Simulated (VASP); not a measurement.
# Si16C15F (a cell with a defect) in VASP: single point with PBE

Aim: the single point of Si16C15F (a cell with a defect) with PBE.

All numbers are computed with VASP 6.6.1; they aren't measurements. Logs are shortened: lines on timing, memory, paths and dates and some standing lists are left out, and cuts for length are marked.

### 1 The cell of the first run

The cell holds a defect, 32 atoms: a = 6.188 Å, b = 6.188 Å, c = 10.129 Å, α = 90.00°, β = 90.00°, γ = 120.00°.

### 2 Single point, PBE, collinear spin

Contents of INCAR:

```
PREC     = Accurate       # precision mode
ENCUT    = 520            # plane-wave cutoff, eV
EDIFF    = 1E-6           # SCF threshold, eV
ISMEAR   = -1             # smearing method
SIGMA    = 0.01           # smearing width, eV
LREAL    = Auto         
LASPH    = T              # aspherical terms in the spheres
NELM     = 200            # most SCF steps
ALGO     = Normal         # electronic algorithm
ISIF     = 2              # what is computed and relaxed
LWAVE    = F              # write WAVECAR
LCHARG   = F              # write CHGCAR
ISPIN    = 2              # spin polarisation
MAGMOM   = 0.01 0.01 0 0 0.01 0 0 0 0.01 0 0 0 0.08 0 0 0 0.01 0.05 0 0.01 0.01 0 0 0.01 0.01 0 0.01 0.02 0 0.01 0 0.04 # initial moments
LORBIT   = 11             # projections on sites
NUPDOWN  = 1.0            # fixed moment
GGA      = PE             # functional
NBANDS   = 92             # bands
GGA_COMPAT= F
```

Contents of KPOINTS:

```
regular mesh
0
Gamma
  1 1 1
```

Contents of POSCAR:

```
Si16C15F
1.0
    6.1879230256      0.0000000581      0.0000000000
   -3.0939615631      5.3588985078      0.0000000000
    0.0000000000      0.0000000000     10.1287833594
Si C F
16 15 1
Direct
    0.3389316236      0.1692183763      0.9411875519
    0.1652122213      0.3354074512      0.4344740128
    0.0438674634      0.0879977776      0.6715493256
    0.0024094710      0.0049353819      0.1905120776
    0.3378714294      0.6702082620      0.9421676082
    0.1668318432      0.8360195489      0.4376495596
    0.0409182627      0.4615596571      0.6731531178
    0.0027271495      0.5029227827      0.1907371194
    0.8360374287      0.1684941219      0.9429428514
    0.6644557488      0.3353246905      0.4369324906
    0.4994156986      0.0015100914      0.6899533600
    0.5015854585      0.0030690738      0.1896300234
    0.8439533381      0.6717384623      0.9558113164
    0.6650220452      0.8345554309      0.4369977636
    0.4505152783      0.4775684619      0.6764544580
    0.5015616914      0.5033030217      0.1893277871
    0.3417630557      0.1660051543      0.7557605189
    0.1683767591      0.3379101377      0.2506863704
   -0.0005180657     -0.0012230952      0.4954814088
    0.0079766169      0.0098743795      0.0051648675
    0.3412787650      0.6787046468      0.7577145365
    0.1681993836      0.8379805481      0.2516009569
   -0.0021327947      0.5023855520      0.4959184437
    0.0071875499      0.5005584627      0.0059267746
    0.8219449103      0.1596935291      0.7590414551
    0.6668622029      0.3365041124      0.2510152782
    0.5006426991      0.0016140932      0.5029174461
    0.5037754614      0.0033374065      0.0046791359
    0.6672119839      0.8376268528      0.2511693927
    0.4982421698      0.5003776294      0.4950392736
    0.5020580695      0.5022299930      0.0029582174
    0.7726284435      0.6346068087      0.7138792627
```

Potentials or basis: VASP PAW PBE potentials, release 64 (Si, C, F).

Command:

```sh
$ cat potpaw_PBE.64/Si/POTCAR potpaw_PBE.64/C/POTCAR potpaw_PBE.64/F/POTCAR > POTCAR
$ mpirun -np 1 vasp_gam > vasp.out
```

OUTCAR:

```text
PREC = Accurate
   ENCUT = 520
   EDIFF = 1E-6
   ISMEAR = -1
   LREAL = Auto
   LASPH = T
   NELM = 200
   ISIF = 2
   ISPIN = 2
   LORBIT = 11
   NUPDOWN = 1.0
   GGA = PE

 ion  position               nearest neighbor table
   1  0.339  0.169  0.941-  17 1.88  28 1.89  20 1.89  31 1.89  12 3.07  13 3.07   9 3.08   5 3.08
                            16 3.09  11 3.09   4 3.10   5 3.10   9 3.11  13 3.12
   2  0.165  0.335  0.434-  18 1.86  30 1.89  23 1.90  19 1.91   3 2.74   7 2.77  15 2.89   8 3.04
                             4 3.04  16 3.07  10 3.09  14 3.09   6 3.09   6 3.10  14 3.10  10 3.10
   3  0.044  0.088  0.672-  19 1.85  17 1.86  25 1.86   7 2.32  15 2.47  32 2.48   2 2.74  11 3.13
                             6 3.13  11 3.14
   4  0.002  0.005  0.191-  20 1.88  18 1.89  22 1.89  29 1.90  13 2.97   2 3.04   9 3.07   6 3.08
                             8 3.08  14 3.08  16 3.09  12 3.09  12 3.09  16 3.10   1 3.10   8 3.11
   5  0.338  0.670  0.942-  21 1.87  31 1.88  24 1.89  28 1.89  13 3.06  16 3.07  12 3.08   9 3.08
                             1 3.08   8 3.09   1 3.10   9 3.10  11 3.11  13 3.13
   6  0.167  0.836  0.438-  19 1.86  23 1.88  22 1.88  27 1.91   8 3.07   4 3.08  10 3.08  12 3.09
                            14 3.09   2 3.09   2 3.10  14 3.10  10 3.10  11 3.12   3 3.13   7 3.14
   7  0.041  0.462  0.673-  23 1.85  21 1.87  25 1.88   3 2.32  32 2.42  15 2.49   2 2.77  11 3.12
                            11 3.13   6 3.14
   8  0.003  0.503  0.191-  24 1.87  18 1.87  22 1.90  26 1.90  13 2.96   2 3.04   6 3.07   4 3.08
                            10 3.08   9 3.08  16 3.09  12 3.09   5 3.09  12 3.10  16 3.10   4 3.11
   9  0.836  0.168  0.943-  25 1.86  20 1.88  28 1.89  24 1.89   4 3.07  12 3.08   1 3.08   5 3.08
                             8 3.08  13 3.09  13 3.10   5 3.10   1 3.11  11 3.13
  10  0.664  0.335  0.437-  30 1.87  26 1.88  23 1.88  27 1.91  16 3.07  12 3.07   8 3.08   6 3.08
                            14 3.09   2 3.09  15 3.09   2 3.10  14 3.10   6 3.10  11 3.13
  11  0.499  0.002  0.690-  17 1.85  21 1.86  25 1.86  27 1.89   1 3.09  15 3.10   5 3.11  15 3.11
                             6 3.12  14 3.12   7 3.12  10 3.13   3 3.13   9 3.13   7 3.13   3 3.14
  12  0.502  0.003  0.190-  28 1.87  29 1.88  26 1.89  22 1.89   1 3.07  14 3.07  10 3.07   9 3.08
                             5 3.08   6 3.09   8 3.09  16 3.09   4 3.09   4 3.09  16 3.10   8 3.10
  13  0.844  0.672  0.956-  24 1.86  20 1.88  31 1.89  32 2.48   8 2.96   4 2.97  16 2.99   5 3.06
                             1 3.07   9 3.09   9 3.10   1 3.12   5 3.13
  14  0.665  0.835  0.437-  29 1.88  30 1.88  19 1.89  27 1.90  12 3.07  16 3.07   4 3.08   6 3.09
                            10 3.09   2 3.09  15 3.10   2 3.10  10 3.10   6 3.10  11 3.12
  15  0.451  0.478  0.676-  32 1.77  30 1.86  17 1.88  21 1.88   3 2.47   7 2.49   2 2.89  10 3.09
                            14 3.10  11 3.10  11 3.11
  16  0.502  0.503  0.189-  26 1.89  31 1.89  18 1.89  29 1.90  13 2.99   5 3.07   2 3.07  10 3.07
                            14 3.07   8 3.09   1 3.09   4 3.09  12 3.09  12 3.10   4 3.10   8 3.10
  17  0.342  0.166  0.756-  11 1.85   3 1.86  15 1.88   1 1.88
  18  0.168  0.338  0.251-   2 1.86   8 1.87   4 1.89  16 1.89
  19  0.999  0.999  0.495-   3 1.85   6 1.86  14 1.89   2 1.91
  20  0.008  0.010  0.005-   4 1.88  13 1.88   9 1.88   1 1.89
  21  0.341  0.679  0.758-  11 1.86   5 1.87   7 1.87  15 1.88
  22  0.168  0.838  0.252-   6 1.88   4 1.89  12 1.89   8 1.90
[... 8 lines left out ...]
  31  0.502  0.502  0.003-   5 1.88  16 1.89   1 1.89  13 1.89
  32  0.773  0.635  0.714-  15 1.77   7 2.42  13 2.48   3 2.48

  LATTYP: Found a hexagonal cell.
 ALAT       =     6.1879230256
 C/A-ratio  =     1.6368631797

  Lattice vectors:

 A1 = (   6.1879230256,   0.0000000581,   0.0000000000)
 A2 = (  -3.0939615631,   5.3588985078,   0.0000000000)
 A3 = (   0.0000000000,   0.0000000000,  10.1287833594)

Analysis of symmetry for initial positions (statically):
=====================================================================
 Subroutine PRICEL returns:
 Original cell was already a primitive cell.

 Routine SETGRP: Setting up the symmetry group for a
 hexagonal supercell.

 Subroutine GETGRP returns: Found  1 space group operations
 (whereof  1 operations were pure point group operations)
 out of a pool of 24 trial point group operations.

The static configuration has the point symmetry C_1 .

Analysis of symmetry for dynamics (positions and initial velocities):
=====================================================================
 Subroutine PRICEL returns:
 Original cell was already a primitive cell.

 Routine SETGRP: Setting up the symmetry group for a
 hexagonal supercell.

 Subroutine GETGRP returns: Found  1 space group operations
 (whereof  1 operations were pure point group operations)
 out of a pool of 24 trial point group operations.

The dynamic configuration has the point symmetry C_1 .
[... 141 lines left out ...]
   ISTART =      0    job   : 0-new  1-cont  2-samecut
   ICHARG =      2    charge: 1-file 2-atom 10-const
   ISPIN  =      2    spin polarized calculation?
   LNONCOLLINEAR =      F non collinear calculations
   LSORBIT =      F    spin-orbit coupling
   LASPH  =      T    aspherical Exc in radial PAW
   ENCUT  =  520.0 eV  38.22 Ry    6.18 a.u.  11.51 11.51 18.83*2*pi/ulx,y,z
   NELM   =    200;   NELMIN=  2; NELMDL= -5     # of ELM steps
   EDIFF  = 0.1E-05   stopping-criterion for ELM
   LREAL  =      T    real-space projection
   EDIFFG = 0.1E-04   stopping-criterion for IOM
   NSW    =      0    number of steps for IOM
   IBRION =     -1    ionic relax: 0-MD 1-quasi-New 2-CG
   NFREE  =      0    steps in history (QN), initial steepest desc. (CG)
   ISIF   =      2    stress and relaxation
   ISYM   =      2    0-nonsym 1-usesym 2-fastsym
   POTIM  = 0.5000    time-step for ionic-motion
   TEBEG  =    0.0;   TEEND  =   0.0 temperature during run
   PSTRESS=    0.0 pullay stress
   NELECT =     131.0000    total number of electrons
   NUPDOWN=       1.0000    fix difference up-down
   EMIN   =  10.00;   EMAX   =-10.00  energy-range for DOS
   EFERMI =   0.00;   METHOD = LEGACY
   ISMEAR =    -1;   SIGMA  =   0.01  broadening in eV -4-tet -1-fermi 0-gaus
   EFERMI_NEDOS =   21; number of points for ismear=-14 and -15
   IALGO  =     38    algorithm
   IMIX   =      4    mixing-type and parameters
     AMIX     =   0.40;   BMIX     =  1.00
     AMIX_MAG =   1.60;   BMIX_MAG =  1.00
  volume/ion in A,a.u.               =      10.50        70.83
  Fermi-wavevector in a.u.,A,eV,Ry     =   1.196114  2.260328 19.465712  1.430689
  Thomas-Fermi vector in A             =   2.332063
   LORBIT       =     11    0 simple, 1 ext, 2 COOP (PROOUT), +10 PAW based schemes
   GGA     = PE    functional components
   LHFCALC =     F    Hartree Fock is set to
   AEXX    =    0.0000 exact exchange contribution
   IVDW    =     0    specifies the selected vdW correction
   LEPSILON=     F    determine dielectric tensor
   LRPA    =     F    only Hartree local field effects (RPA)
 spin polarized calculation
  energy-cutoff  :      520.00
  volume of cell :      335.88
 maximum number of plane-waves:      4519
 NGX is ok and might be reduce to    48
   NGX = 23   NGY = 23   NGZ = 37

 number of electron     130.9999998 magnetization       0.9999334

 Free energy of the ion-electron system (eV)
  ---------------------------------------------------
  ext. energy  EPLUGINS =         0.00000000
  ---------------------------------------------------
  free energy    TOTEN  =      -216.28615462 eV

  energy without entropy =     -216.28615462  energy(sigma->0) =     -216.28615462

 E-fermi :   8.3540     XC(G=0): -11.2043

 val. band max:        9.0417040185   @ k =   0.0000   0.0000   0.0000
 cond. band min:       9.5168036113   @ k =   0.0000   0.0000   0.0000
 fundamental gap:      0.4750995928
 Fermi energy:         9.2931887079

 spin component 1

 k-point     1 :       0.0000    0.0000    0.0000
  band No.  band energies     occupation
      1     -16.6250      1.00000
      2      -7.3521      1.00000
      3      -6.3246      1.00000
      4      -6.0922      1.00000
      5      -4.1796      1.00000
      6      -4.0835      1.00000
[... 69 lines left out ...]
     76      12.5632      0.00000
     77      12.5671      0.00000
 Fermi energy:         8.3539692825

 spin component 2

 k-point     1 :       0.0000    0.0000    0.0000
  band No.  band energies     occupation
      1     -16.5618      1.00000
      2      -7.3193      1.00000
      3      -6.2801      1.00000
      4      -6.0634      1.00000
      5      -4.1593      1.00000
      6      -4.0639      1.00000
[... 69 lines left out ...]
     76      12.5961      0.00000
     77      12.6118      0.00000
 [bands above 77 left out]

------------------------ aborting loop because EDIFF is reached ----------------------------------------

  FORCE on cell =-STRESS in cart. coord.  units (eV):
  Direction    XX          YY          ZZ          XY          YZ          ZX
  --------------------------------------------------------------------------------------
  -------------------------------------------------------------------------------------
  Total       23.3801696     22.8027541      2.4766271     -0.8666337      0.6286532      1.5997659
  in kB      111.5271285    108.7727645     11.8139054     -4.1339805      2.9987757      7.6311378
  external PRESSURE =      77.3712661 kB  Pullay stress =       0.0000000 kB

 VOLUME and BASIS-vectors are now :
 -----------------------------------------------------------------------------
  energy-cutoff  :      520.00
  volume of cell :      335.88
      direct lattice vectors                 reciprocal lattice vectors
     6.187923026  0.000000058  0.000000000     0.161605112  0.093302757  0.000000000
    -3.093961563  5.358898508  0.000000000    -0.000000002  0.186605511  0.000000000
     0.000000000  0.000000000 10.128783359     0.000000000  0.000000000  0.098728541

 POSITION                                       TOTAL-FORCE (eV/Angst)
 -----------------------------------------------------------------------------------
      1.57373      0.90682      9.53308        -0.282335      0.238543      0.286725
     -0.01542      1.79741      4.40069         0.220535      0.008465      0.618704
     -0.00081      0.47157      6.80198         0.345577     -0.947099      0.507879
     -0.00036      0.02645      1.92966        -0.068492     -0.310643      0.384119
      0.01712      3.59158      9.54301         0.074505     -0.113507      0.279400
     -1.55427      4.48014      4.43286         0.031440     -0.179301      0.354569
[... 24 lines left out ...]
      1.55282      2.69140      0.02996         0.678466      0.311653     -0.431779
      2.81752      3.40079      7.23073        -0.295789     -0.154751     -0.179399
 -----------------------------------------------------------------------------------
    total drift:                               -0.002876     -0.036484     -0.001677

  FREE ENERGIE OF THE ION-ELECTRON SYSTEM (eV)
  ---------------------------------------------------
  free  energy   TOTEN  =      -216.2861546155 eV

  energy  without entropy=     -216.2861546155  energy(sigma->0) =     -216.28615462

 total charge

# of ion       s       p       d       tot
------------------------------------------
    1        0.668   0.982   0.000   1.649
    2        0.670   0.976   0.000   1.647
    3        0.699   1.015   0.000   1.715
    4        0.666   0.979   0.000   1.645
    5        0.668   0.985   0.000   1.653
    6        0.665   0.989   0.000   1.655
[... 24 lines left out ...]
   31        0.783   1.780   0.000   2.563
   32        1.760   4.380   0.000   6.140
--------------------------------------------------
tot         24.437  46.922   0.000  71.359

 magnetization (x)

# of ion       s       p       d       tot
------------------------------------------
    1        0.001   0.006   0.000   0.006
    2        0.006   0.004   0.000   0.010
    3        0.004  -0.001   0.000   0.003
    4        0.000   0.001   0.000   0.002
    5        0.001   0.006   0.000   0.007
    6       -0.000   0.000   0.000   0.000
[... 24 lines left out ...]
   31       -0.001   0.002   0.000   0.000
   32        0.009   0.024   0.000   0.033
--------------------------------------------------
tot          0.099   0.238   0.000   0.337
```

It took 3.5 min on 1 thread of Intel Xeon (Emerald Rapids), shared host; peak memory 0.54 GiB.

What came out:

```
Free energy                                           : -216.2862 eV
Pressure                                              : 7.7 GPa
Largest force                                         : 1.843 eV/Å
Net moment                                            : 1.00 μB per cell
Site moments                                          : Si +0.01, +0.00, +0.15 (each value once); C +0.01, +0.05, +0.00, -0.00 (each value once); F +0.03 μB
Valence electrons inside the program's atomic spheres : Si 1.65, 1.72, 1.66, 1.70, 1.68, 1.64 (each value once); C 2.58, 2.60, 2.57, 2.56, 2.59 (each value once); F 6.14
```

Forces in eV/Å, atoms in the order of the input:
```
Si  -0.282  0.239  0.287
Si   0.221  0.008  0.619
Si   0.346 -0.947  0.508
Si  -0.068 -0.311  0.384
Si   0.075 -0.114  0.279
Si   0.031 -0.179  0.355
Si  -0.497  0.552  0.510
Si  -0.468  0.207  0.452
Si   0.165  0.132  0.419
Si   0.113  0.102  0.410
Si   0.086 -0.092  0.349
Si  -0.122  0.108  0.800
Si  -0.486  0.032  1.778
Si   0.264 -0.175  0.414
Si   0.531  0.271  0.427
Si   0.286  0.237  0.427
C   -0.537  0.303 -0.794
C   -0.004 -0.131 -0.815
C   -0.268  0.569 -0.303
C    0.101 -0.691 -0.527
C   -0.089 -0.562 -1.130
C    0.218 -0.079 -0.378
C    0.334 -0.147 -0.318
C   -0.371  0.222 -0.617
C    0.468  0.591 -1.088
C    0.218 -0.143 -0.397
C   -0.093  0.037 -0.115
C   -0.032 -0.120 -0.471
C    0.085  0.009 -0.456
C   -0.605 -0.086 -0.398
C    0.678  0.312 -0.432
F   -0.296 -0.155 -0.179
```

Caveat: the k points lie up to 1.17 Å⁻¹ apart, too coarse for converged energies, forces and pressures; the total moment is fixed, so each spin has its own Fermi level and the state may be an excited one.
